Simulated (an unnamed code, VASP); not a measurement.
# Cross-check of WS2 (Tungstenite) between VASP and the unnamed code, part 2 of 2

Aim: how closely do two programs agree when they are given the same cell, functional and k mesh?  The cell comes out of the VASP series on this material, whose earlier steps may have relaxed, scaled or displaced it; both programs get it as it stands.

VASP 6.6.1 and the unnamed code.

So far. Step 4 (Side by side): The walks stopped with 0.02 GPa left in the unnamed code and 0.01 GPa in VASP; each walk ends within a tolerance, so the volume difference is uncertain by about these residues over the bulk modulus, most in soft cells.

## 5. The unnamed code: relaxation of cell and atoms, PBEsol

Level of this step: the unnamed code beside VASP: Kohn-Sham DFT, plane waves, PBEsol (unnamed code).

The relaxed volume is the usual yardstick between codes: its relative difference is about their pressure difference at one cell divided by the bulk modulus. The cell compared in this pair holds 54.39 Å³, against 51.29 Å³ for the pair before.

The cell comes out of the VASP series on this material, whose earlier steps may have relaxed, scaled or displaced it; both programs get it as it stands.

The input, input.yaml:

```yaml
crystal:
  lattice:
    - [1.5717910557, 0.9074739892, 6.3551120885]
    - [-1.5717910557, 0.9074739892, 6.3551120885]
    - [0.0, -1.8149479783, 6.3551120885]
  atoms:
    - { symbol: W, position: [0.9993292634, 0.9993292634, 0.9993292634] }
    - { symbol: S, position: [0.5837860953, 0.5837860953, 0.5837860953] }
    - { symbol: S, position: [0.7481846413, 0.7481846413, 0.7481846413] }
hamiltonian:
  xc: pbesol
  pseudopotentials: { kind: paw }
kpoints:
  mp_grid: { grid: [12, 12, 12] }
scf:
  occupations: { method: gaussian, width: 0.03 }
relax:
  f_tol: 0.01
  max_steps: 60
  cell: { stress_tol: 0.05 }
output:
  forces: true
  stress: true
```

On the command line:

```bash
dft run input.yaml --threads 4 --pin off --max-ram 9216MiB --backend cpu --events-out ev --progress --plain --runs-dir out
```

Numbers of over 12 decimals in the logs are rounded to 6 here.

Log:

```text
[...]
Crystal: 3 atoms, lattice volume = 54.388 Å³
Basis set: ecut = 420 eV, 1035 PW (Γ), FFT grids on a1−a3, a2−a3, a3, exchange–correlation on 48×48×90 points (8 copies of the dense FFT grid, shifted against one another)
Bands: 17, of which v1, the nominal top of the filled ones, is band 13 counted from 1 (12 counted from 0)
Symmetry: 6 space group operations
[...]
P = ⅓ Tr σ = 0.0061 GPa (0.061 kbar)
--- Relaxed structure (4 steps of the walk, 3 accepted, 1 SCFs on fresh bases) ---
[...]
cell:  # Å, volume = 54.6358 Å³
    - [1.573771, 0.908617, 6.368014]
    - [-1.573771, 0.908617, 6.368014]
    - [0, -1.817234, 6.368014]
  atoms:
    - { symbol: W, position: [0.999329, 0.999329, 0.999329] }
    - { symbol: S, position: [0.583981, 0.583981, 0.583981] }
    - { symbol: S, position: [0.747990, 0.747990, 0.747990] }
[key lines of the parts left out:]
SCF converged after 5 iterations
Free energy (F): -12029.076454 eV
Fermi energy:    11.637678 eV
```

It took 19 s on 4 threads of Arm Neoverse V1, shared host; peak memory 0.52 GiB; 75 s of CPU time.

## 6. VASP: relaxation of cell and atoms, PBEsol

The same cell, functional, mesh and smearing now go to VASP, with its own data sets and cutoff.

The input, INCAR:

```
SYSTEM = WS2
PREC = Accurate
ENCUT = 450
EDIFF = 1E-07
NELM = 100
ISMEAR = 0
SIGMA = 0.03
LREAL = .FALSE.
ALGO = Normal
GGA = PS
NBANDS = 15
LASPH = .TRUE.
LORBIT = 11
LWAVE = .FALSE.
LCHARG = .FALSE.
KPAR = 4
IBRION = 2
NSW = 50
ISIF = 3
EDIFFG = -0.002
```

The input, POSCAR:

```
WS2
1.0
    1.5717910557      0.9074739892      6.3551120885
   -1.5717910557      0.9074739892      6.3551120885
    0.0000000000     -1.8149479783      6.3551120885
W S
1 2
Direct
    0.9993292634      0.9993292634      0.9993292634
    0.5837860953      0.5837860953      0.5837860953
    0.7481846413      0.7481846413      0.7481846413
```

The input, KPOINTS:

```
Automatic mesh
0
Gamma
12 12 12
0 0 0
```

PAW data sets: W and S (PBE family, release 64).

On the command line:

```bash
mpirun -np 4 vasp_std
```

Log:

```text
[banner, memory and clock lines left out]
running    4 mpi-ranks, on    1 nodes
[...]
|                                                                             |
|               ----> ADVICE to this user running VASP <----                  |
|                                                                             |
|     You enforced a specific xc type in the INCAR file but a different       |
|     [... a line on the potential file left out ...]
|     I HOPE YOU KNOW WHAT YOU ARE DOING!                                     |
|                                                                             |

 LDA part: xc-table for (Slater+PW92), standard interpolation
 POSCAR, INCAR and KPOINTS ok, starting setup
[...]
entering main loop
       N       E                     dE             d eps       ncg     rms          rms(c)
DAV:   1     0.702823083648E+02    0.70282E+02   -0.74119E+03  5782   0.931E+02
DAV:   2    -0.217271821466E+02   -0.92009E+02   -0.86249E+02  7464   0.215E+02
DAV:   3    -0.265944908545E+02   -0.48673E+01   -0.48256E+01  7616   0.493E+01
DAV:   4    -0.266559823897E+02   -0.61492E-01   -0.61466E-01  7147   0.627E+00
[...]
DAV:  13    -0.253305922913E+02   -0.11779E-04   -0.18514E-05  7595   0.278E-02    0.141E-02
DAV:  14    -0.253305928746E+02   -0.58331E-06   -0.17060E-06  7931   0.904E-03    0.385E-03
DAV:  15    -0.253305929550E+02   -0.80419E-07   -0.31952E-07  7672   0.368E-03
   1 F= -.25330593E+02 E0= -.25330593E+02  d E =-.253306E+02
[...]
reached required accuracy - stopping structural energy minimisation
```

OUTCAR, selected parts (step 6):

```text
  Total       -0.0013253     -0.0013253     -0.0003093      0.0000000     -0.0000000      0.0000000
  in kB       -0.0390400     -0.0390400     -0.0091122      0.0000000     -0.0000000      0.0000000
  external PRESSURE =      -0.0290640 kB  Pullay stress =       0.0000000 kB

 POSITION                                       TOTAL-FORCE (eV/Angst)
 -----------------------------------------------------------------------------------
      0.00000      0.00000     19.05255         0.000000     -0.000000     -0.000284
      0.00000      0.00000     11.13008         0.000000      0.000000      0.000867
      0.00000      0.00000     14.26439         0.000000     -0.000000     -0.000583
 -----------------------------------------------------------------------------------
    total drift:                                0.000000      0.000000     -0.000077

  FREE ENERGIE OF THE ION-ELECTRON SYSTEM (eV)
  ---------------------------------------------------
  free  energy   TOTEN  =       -25.3305929550 eV

  energy  without entropy=      -25.3305929550  energy(sigma->0) =      -25.33059296

[... 2 parts as in an earlier step ...]

[... 2 further parts left out ...]
[key lines of the parts left out:]
E-fermi :   6.0565
```

## 7. Side by side

What differs besides the data sets and the points named for the pairs above, as far as they apply: the unnamed code makes its cores anew for this functional, VASP keeps those of its PBE data sets. Total energies have different zeros and are not compared.

Compared:

| quantity | unnamed code | VASP | difference |
| --- | --- | --- | --- |
| volume (Å³) | 54.64 | 54.39 | +0.46 % |
| edge a after relaxation, in the typed setting (Å) | 6.622 | 6.609 | +0.20 % |

The walks stopped with 0.01 GPa left in the unnamed code and 0.00 GPa in VASP; each walk ends within a tolerance, so the volume difference is uncertain by about these residues over the bulk modulus, most in soft cells.

## 8. Results

```json
{
  "difference in volume (relaxation of cell and atoms, LDA)": "0.20 %",
  "difference in volume (relaxation of cell and atoms, PBEsol)": "0.46 %"
}
```

The difference in volume is 0.46 % (relaxation of cell and atoms, PBEsol), within the 1.2 % picked in this series as the mark of a large difference, as far as the stopping tolerances let one tell. How closely two codes agree says nothing of how well the functional describes the real material.

[Lines on the potential files, build, host, timing and source positions are cut from VASP's logs without a mark.]

[Logs are printed without paths, hosts, clocks, repeated set-up lines and the standing remarks that a program may print on its own settings, such as how far it seeks lower states.]

[Hosts, paths, dates, database ids (printed as entryN), source tags and the programs' standing remarks are cut or masked in the printed files.]
